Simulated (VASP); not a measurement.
# Hg4Pt (Im-3m) in VASP: further runs, part 2 of 2

VASP 6.6.1. The steps go on from the part before.

## (3) Single point, PBEsol (equal strain along all axes, cell held: +1.0 %)

The input, INCAR:

```
SYSTEM = Hg4Pt
PREC = Accurate
ENCUT = 520
EDIFF = 1E-6
ISMEAR = 0
SIGMA = 0.1
LREAL = .FALSE.
LASPH = .TRUE.
NELM = 80
ALGO = Fast
ISIF = 2
LWAVE = .FALSE.
LCHARG = .FALSE.
GGA = PS
NBANDS = 69
```

The input, KPOINTS:

```
Automatic mesh
0
G
  6 6 6
  0 0 0
```

The input, POSCAR:

```
Hg4Pt
1.0
    6.2911724334      0.0000000000      0.0000000000
    0.0000000000      6.2911724334      0.0000000000
    0.0000000000      0.0000000000      6.2911724334
Hg Pt
8 2
Direct
    0.2500000000      0.2500000000      0.2500000000
    0.7500000000      0.2500000000      0.2500000000
    0.2500000000      0.2500000000      0.7500000000
    0.2500000000      0.7500000000      0.2500000000
    0.7500000000      0.7500000000      0.7500000000
    0.2500000000      0.7500000000      0.7500000000
    0.7500000000      0.7500000000      0.2500000000
    0.7500000000      0.2500000000      0.7500000000
    0.0000000000      0.0000000000      0.0000000000
    0.5000000000      0.5000000000      0.5000000000
```

Potentials or basis: VASP PAW PBE potentials, release 64 (Hg, Pt).

On the command line:

```sh
$ cat potpaw_PBE.64/Hg/POTCAR potpaw_PBE.64/Pt/POTCAR > POTCAR
$ mpirun -np 1 vasp_std > vasp.out
```

OUTCAR:

```text
SYSTEM = Hg4Pt
   PREC = Accurate
   ENCUT = 520
   EDIFF = 1E-6
   ISMEAR = 0
   LREAL = .FALSE.
   LASPH = .TRUE.
   NELM = 80
   ISIF = 2
   GGA = PS

 ion  position               nearest neighbor table
   1  0.250  0.250  0.250-   9 2.72  10 2.72   4 3.15   2 3.15   3 3.15   3 3.15   4 3.15   2 3.15

   2  0.750  0.250  0.250-   9 2.72  10 2.72   8 3.15   1 3.15   7 3.15   8 3.15   7 3.15   1 3.15

   3  0.250  0.250  0.750-   9 2.72  10 2.72   8 3.15   1 3.15   6 3.15   1 3.15   6 3.15   8 3.15
[... 11 lines left out ...]
   9  0.000  0.000  0.000-   1 2.72   2 2.72   3 2.72   4 2.72   5 2.72   6 2.72   7 2.72   8 2.72

  10  0.500  0.500  0.500-   1 2.72   2 2.72   3 2.72   4 2.72   5 2.72   6 2.72   7 2.72   8 2.72

  LATTYP: Found a simple cubic cell.
 ALAT       =     6.2911724334

  Lattice vectors:

 A1 = (   6.2911724334,   0.0000000000,   0.0000000000)
 A2 = (   0.0000000000,   6.2911724334,   0.0000000000)
 A3 = (   0.0000000000,   0.0000000000,   6.2911724334)

Analysis of symmetry for initial positions (statically):
[... 204 lines left out ...]
  band No.  band energies     occupation
      1      -6.4422      2.00000
      2      -5.2274      2.00000
      3      -5.2274      2.00000
      4      -5.1273      2.00000
      5      -5.1273      2.00000
      6      -5.1273      2.00000
[... 1429 lines left out ...]
     68       8.2692      0.00000
     69       8.2695      0.00000

------------------------ aborting loop because EDIFF is reached ----------------------------------------

  FORCE on cell =-STRESS in cart. coord.  units (eV):
  Direction    XX          YY          ZZ          XY          YZ          ZX
  --------------------------------------------------------------------------------------
  -------------------------------------------------------------------------------------
  Total       -2.8416267     -2.8416267     -2.8416267      0.0000000      0.0000000     -0.0000000
  in kB      -18.2844894    -18.2844894    -18.2844894      0.0000000      0.0000000     -0.0000000
  external PRESSURE =     -18.2844894 kB  Pullay stress =       0.0000000 kB

 VOLUME and BASIS-vectors are now :
 -----------------------------------------------------------------------------
  energy-cutoff  :      520.00
  volume of cell :      249.00
      direct lattice vectors                 reciprocal lattice vectors
     6.291172433  0.000000000  0.000000000     0.158952884  0.000000000  0.000000000
     0.000000000  6.291172433  0.000000000     0.000000000  0.158952884  0.000000000
     0.000000000  0.000000000  6.291172433     0.000000000  0.000000000  0.158952884

 POSITION                                       TOTAL-FORCE (eV/Angst)
 -----------------------------------------------------------------------------------
      1.57279      1.57279      1.57279         0.000000      0.000000      0.000000
      4.71838      1.57279      1.57279         0.000000      0.000000     -0.000000
      1.57279      1.57279      4.71838        -0.000000     -0.000000     -0.000000
      1.57279      4.71838      1.57279        -0.000000     -0.000000      0.000000
      4.71838      4.71838      4.71838         0.000000      0.000000      0.000000
      1.57279      4.71838      4.71838        -0.000000     -0.000000      0.000000
      4.71838      4.71838      1.57279        -0.000000      0.000000     -0.000000
      4.71838      1.57279      4.71838         0.000000      0.000000     -0.000000
      0.00000      0.00000      0.00000        -0.000000      0.000000      0.000000
      3.14559      3.14559      3.14559        -0.000000      0.000000      0.000000
 -----------------------------------------------------------------------------------
    total drift:                               -0.000000     -0.000000     -0.000000

  FREE ENERGIE OF THE ION-ELECTRON SYSTEM (eV)
  ---------------------------------------------------
  free  energy   TOTEN  =       -19.5998851254 eV

  energy  without entropy=      -19.5935234673  energy(sigma->0) =      -19.59670430
```

OSZICAR:

```text
N       E                     dE             d eps       ncg     rms          rms(c)
DAV:   1     0.975748757743E+03    0.97575E+03   -0.58132E+04  2760   0.161E+03
DAV:   2     0.234459008526E+02   -0.95230E+03   -0.91382E+03  2863   0.418E+02
DAV:   3    -0.204862832177E+02   -0.43932E+02   -0.43279E+02  3068   0.924E+01
DAV:   4    -0.210095965649E+02   -0.52331E+00   -0.52197E+00  2965   0.845E+00
DAV:   5    -0.210150781114E+02   -0.54815E-02   -0.54809E-02  3019   0.839E-01    0.176E+01
RMM:   6    -0.198460127243E+02    0.11691E+01   -0.21699E+00  2760   0.694E+00    0.118E+01
RMM:   7    -0.196077680507E+02    0.23824E+00   -0.10282E+00  2799   0.365E+00    0.342E+00
RMM:   8    -0.195998817467E+02    0.78863E-02   -0.11447E-01  2899   0.190E+00    0.387E-01
RMM:   9    -0.196000222720E+02   -0.14053E-03   -0.10824E-02  2921   0.349E-01    0.336E-01
RMM:  10    -0.195998405724E+02    0.18170E-03   -0.22823E-03  2958   0.165E-01    0.701E-02
RMM:  11    -0.195998803114E+02   -0.39739E-04   -0.38932E-04  2998   0.595E-02    0.269E-02
RMM:  12    -0.195998857026E+02   -0.53912E-05   -0.70166E-05  3002   0.254E-02    0.198E-02
RMM:  13    -0.195998846209E+02    0.10817E-05   -0.21977E-05  2990   0.178E-02    0.885E-03
RMM:  14    -0.195998851254E+02   -0.50448E-06   -0.41085E-06  2020   0.723E-03
   1 F= -.19599885E+02 E0= -.19596704E+02  d E =-.636166E-02
```

stdout:

```text
POSCAR found type information on POSCAR HgPt
 POSCAR found :  2 types and      10 ions
 scaLAPACK will be used
 -----------------------------------------------------------------------------
|                                                                             |
|                                                                             |
|     You enforced a specific xc type in the INCAR file but a different       |
|     I HOPE YOU KNOW WHAT YOU ARE DOING!                                     |
|                                                                             |
 -----------------------------------------------------------------------------

 LDA part: xc-table for (Slater+PW92), standard interpolation
 POSCAR, INCAR and KPOINTS ok, starting setup
 FFT: planning ... GRIDC
 FFT: planning ... GRID_SOFT
 FFT: planning ... GRID
 WAVECAR not read
 entering main loop
```

Run time: 2.5 min. Hardware: 1 thread of Intel Xeon 6975P-C (Granite Rapids), shared host; peak memory 0.47 GiB.

Results:

| Item | Value |
| --- | --- |
| Free energy | -19.5999 eV |
| Pressure | -1.8 GPa |
| Band gap on the k mesh | zero (bands 58 and 59 overlap by 0.54 eV) |

Levels at points of the mesh, in eV from the Fermi level:
```tsv
k point	band 56	band 57	band 58	band 59	band 60	band 61
(0.00, 0.00, 0.00)	-0.48	-0.48	-0.05	-0.05	-0.05	1.05
(0.50, 0.00, 0.00)	-2.30	-1.82	-1.82	0.09	0.09	1.40
(0.50, 0.50, 0.00)	-2.56	0.09	0.09	0.47	0.47	1.09
(0.50, 0.50, 0.50)	-2.25	-2.25	-2.25	3.36	3.36	5.08
```

Caveat: the cell differs from its parent crystal (equal strain along all axes, cell held: +1.0 %); the PAW data sets were made with another functional, which shifts forces and pressure a little; spin-orbit coupling is left out, which moves the levels of the heavy elements.

## (4) Single point, PBEsol (equal strain along all axes, cell held: +2.0 %)

The input, INCAR:

```
  PREC = Accurate
  ENCUT = 520
  EDIFF = 1E-6
  ISMEAR = 0
  SIGMA = 0.1
  LREAL = False
  LASPH = True
  NELM = 80
  ALGO = Fast
  ISIF = 2
  LWAVE = False
  LCHARG = True
  GGA = PS
  LELF = True
  LVHAR = True
  NBANDS = 69
```

The input, KPOINTS:

```
Automatic mesh
0
Gamma
  6 6 6
```

POSCAR, as its differences from that of step 3:

```diff
@@ -2,5 +2,5 @@
 1.0
-    6.2911724334      0.0000000000      0.0000000000
-    0.0000000000      6.2911724334      0.0000000000
-    0.0000000000      0.0000000000      6.2911724334
+    6.3534612693      0.0000000000      0.0000000000
+    0.0000000000      6.3534612693      0.0000000000
+    0.0000000000      0.0000000000      6.3534612693
 Hg Pt
```

Potentials or basis: VASP PAW PBE potentials, release 64 (Hg, Pt).

On the command line:

```sh
$ cat potpaw_PBE.64/Hg/POTCAR potpaw_PBE.64/Pt/POTCAR > POTCAR
$ mpirun -np 1 vasp_std > vasp.out
```

OUTCAR:

```text
PREC = Accurate
   ENCUT = 520
   EDIFF = 1E-6
   ISMEAR = 0
   LREAL = False
   LASPH = True
   NELM = 80
   ISIF = 2
   GGA = PS

 ion  position               nearest neighbor table
   1  0.250  0.250  0.250-   9 2.75  10 2.75   4 3.18   2 3.18   3 3.18   3 3.18   4 3.18   2 3.18

   2  0.750  0.250  0.250-   9 2.75  10 2.75   8 3.18   1 3.18   7 3.18   8 3.18   7 3.18   1 3.18

   3  0.250  0.250  0.750-   9 2.75  10 2.75   8 3.18   1 3.18   6 3.18   1 3.18   6 3.18   8 3.18
[... 11 lines left out ...]
   9  0.000  0.000  0.000-   1 2.75   2 2.75   3 2.75   4 2.75   5 2.75   6 2.75   7 2.75   8 2.75

  10  0.500  0.500  0.500-   1 2.75   2 2.75   3 2.75   4 2.75   5 2.75   6 2.75   7 2.75   8 2.75

  LATTYP: Found a simple cubic cell.
 ALAT       =     6.3534612693

  Lattice vectors:

 A1 = (   6.3534612693,   0.0000000000,   0.0000000000)
 A2 = (   0.0000000000,   6.3534612693,   0.0000000000)
 A3 = (   0.0000000000,   0.0000000000,   6.3534612693)

Analysis of symmetry for initial positions (statically):
=====================================================================
 Subroutine PRICEL returns following result:

  LATTYP: Found a body centered cubic cell.
 ALAT       =     6.3534612693

  Lattice vectors:

 A1 = (   3.1767306347,   3.1767306347,  -3.1767306347)
 A2 = (  -3.1767306347,   3.1767306347,   3.1767306347)
 A3 = (   3.1767306347,  -3.1767306347,   3.1767306347)

   2 primitive cells build up your supercell.

 Routine SETGRP: Setting up the symmetry group for a
 simple cubic supercell.

 Subroutine GETGRP returns: Found 48 space group operations
 (whereof 48 operations were pure point group operations)
 out of a pool of 48 trial point group operations.

[... 147 lines left out ...]
  Fermi-wavevector in a.u.,A,eV,Ry     =   1.256658  2.374739 21.486176  1.579189
  Thomas-Fermi vector in A             =   2.390355
   LORBIT       =      0    0 simple, 1 ext, 2 COOP (PROOUT), +10 PAW based schemes
   GGA     = PS    functional components
   LHFCALC =     F    Hartree Fock is set to
   AEXX    =    0.0000 exact exchange contribution
   IVDW    =     0    specifies the selected vdW correction
   LEPSILON=     F    determine dielectric tensor
   LRPA    =     F    only Hartree local field effects (RPA)
 non-spin polarized calculation
 RMM-DIIS sequential band-by-band and
 Gauss-broadening in eV      SIGMA  =   0.10
  energy-cutoff  :      520.00
  volume of cell :      256.47
 maximum number of plane-waves:      6968
 NGX is ok and might be reduce to    48
   NGX = 23   NGY = 23   NGZ = 23

 number of electron     116.0000035 magnetization

 Free energy of the ion-electron system (eV)
  ---------------------------------------------------
  ext. energy  EPLUGINS =         0.00000000
  ---------------------------------------------------
  free energy    TOTEN  =       -19.47313695 eV

  energy without entropy =      -19.46667342  energy(sigma->0) =      -19.46990519

 E-fermi :   2.7562     XC(G=0): -10.3693

 val. band max:        2.7084107175   @ k =   0.0000   0.0000   0.0000
 cond. band min:       2.7570303656   @ k =   0.1667   0.0000   0.0000
 fundamental gap:      0.0486196480
 Fermi energy:         2.7561761507

 k-point     1 :       0.0000    0.0000    0.0000
  band No.  band energies     occupation
      1      -6.4609      2.00000
      2      -5.3128      2.00000
      3      -5.3128      2.00000
      4      -5.2054      2.00000
      5      -5.2054      2.00000
      6      -5.2054      2.00000
[... 1429 lines left out ...]
     68       7.9472      0.00000
     69       7.9478      0.00000

------------------------ aborting loop because EDIFF is reached ----------------------------------------

  FORCE on cell =-STRESS in cart. coord.  units (eV):
  Direction    XX          YY          ZZ          XY          YZ          ZX
  --------------------------------------------------------------------------------------
  -------------------------------------------------------------------------------------
  Total       -5.9897467     -5.9897467     -5.9897467     -0.0000000      0.0000000     -0.0000000
  in kB      -37.4186295    -37.4186295    -37.4186295     -0.0000000      0.0000000     -0.0000000
  external PRESSURE =     -37.4186295 kB  Pullay stress =       0.0000000 kB

 VOLUME and BASIS-vectors are now :
 -----------------------------------------------------------------------------
  energy-cutoff  :      520.00
  volume of cell :      256.47
      direct lattice vectors                 reciprocal lattice vectors
     6.353461269  0.000000000  0.000000000     0.157394522  0.000000000  0.000000000
     0.000000000  6.353461269  0.000000000     0.000000000  0.157394522  0.000000000
     0.000000000  0.000000000  6.353461269     0.000000000  0.000000000  0.157394522

 POSITION                                       TOTAL-FORCE (eV/Angst)
 -----------------------------------------------------------------------------------
      1.58837      1.58837      1.58837         0.000000      0.000000     -0.000000
      4.76510      1.58837      1.58837        -0.000000      0.000000     -0.000000
      1.58837      1.58837      4.76510         0.000000      0.000000     -0.000000
      1.58837      4.76510      1.58837         0.000000     -0.000000     -0.000000
      4.76510      4.76510      4.76510         0.000000     -0.000000     -0.000000
      1.58837      4.76510      4.76510         0.000000      0.000000     -0.000000
      4.76510      4.76510      1.58837         0.000000      0.000000     -0.000000
      4.76510      1.58837      4.76510         0.000000      0.000000      0.000000
      0.00000      0.00000      0.00000         0.000000      0.000000     -0.000000
      3.17673      3.17673      3.17673         0.000000      0.000000      0.000000
 -----------------------------------------------------------------------------------
    total drift:                               -0.000000     -0.000000     -0.000000

  FREE ENERGIE OF THE ION-ELECTRON SYSTEM (eV)
  ---------------------------------------------------
  free  energy   TOTEN  =       -19.4731369530 eV

  energy  without entropy=      -19.4666734179  energy(sigma->0) =      -19.46990519
```

OSZICAR:

```text
N       E                     dE             d eps       ncg     rms          rms(c)
DAV:   1     0.959432501762E+03    0.95943E+03   -0.57664E+04  2760   0.160E+03
DAV:   2     0.233806411563E+02   -0.93605E+03   -0.90009E+03  2855   0.414E+02
DAV:   3    -0.203080519346E+02   -0.43689E+02   -0.42919E+02  3082   0.909E+01
DAV:   4    -0.208567367492E+02   -0.54868E+00   -0.54694E+00  2955   0.852E+00
DAV:   5    -0.208626489850E+02   -0.59122E-02   -0.59113E-02  3058   0.859E-01    0.162E+01
RMM:   6    -0.197109653723E+02    0.11517E+01   -0.21595E+00  2760   0.689E+00    0.110E+01
RMM:   7    -0.194798115028E+02    0.23115E+00   -0.97232E-01  2806   0.350E+00    0.348E+00
RMM:   8    -0.194727804167E+02    0.70311E-02   -0.10852E-01  2894   0.184E+00    0.415E-01
RMM:   9    -0.194732532469E+02   -0.47283E-03   -0.10931E-02  2923   0.378E-01    0.334E-01
RMM:  10    -0.194731050268E+02    0.14822E-03   -0.22230E-03  2961   0.169E-01    0.867E-02
RMM:  11    -0.194731308490E+02   -0.25822E-04   -0.43787E-04  2989   0.673E-02    0.287E-02
RMM:  12    -0.194731386809E+02   -0.78319E-05   -0.87572E-05  2997   0.300E-02    0.288E-02
RMM:  13    -0.194731361701E+02    0.25108E-05   -0.25337E-05  2974   0.198E-02    0.619E-03
RMM:  14    -0.194731369530E+02   -0.78298E-06   -0.50769E-06  2115   0.623E-03
   1 F= -.19473137E+02 E0= -.19469905E+02  d E =-.646354E-02
```

Run time: 2.5 min. Hardware: 1 thread of Intel Xeon 6975P-C (Granite Rapids), shared host; peak memory 0.48 GiB.

What came out:

```
Free energy            : -19.4731 eV
Pressure               : -3.7 GPa
Band gap on the k mesh : zero (bands 58 and 59 overlap by 0.52 eV)
```

Caveat: the cell differs from its parent crystal (equal strain along all axes, cell held: +2.0 %); the cell stands under tension; the PAW data sets were made with another functional, which shifts forces and pressure a little; spin-orbit coupling is left out, which moves the levels of the heavy elements.

## (5) The runs side by side

```tsv
cell	further INCAR settings	gap on the mesh (eV)	pressure (GPa)
a = 6.229 Å, 10 atoms	ALGO = Fast; EDIFF = 1e-07; NBANDS = 69	none	0.5
a = 6.291 Å, 10 atoms	ALGO = Fast; EDIFF = 1e-06; NBANDS = 69	none	-1.8
a = 6.353 Å, 10 atoms	ALGO = Fast; EDIFF = 1e-06; NBANDS = 69	none	-3.7
```

Alike in all rows: task single point; level PBEsol; potentials or basis VASP PAW PBE potentials, release 64 (Hg, Pt); no spin polarisation; k mesh 6 × 6 × 6; cutoff (eV) 520; smearing gaussian 0.1 eV.

Caveats: the PAW data sets were made with another functional, which shifts forces and pressure a little; spin-orbit coupling is left out, which moves the levels of the heavy elements; the cell stands under tension (at least some runs).

Absolute energies hang on the potentials; compare differences alone.

The gap in the log of VASP goes by the Fermi energy; the results here count the filled bands.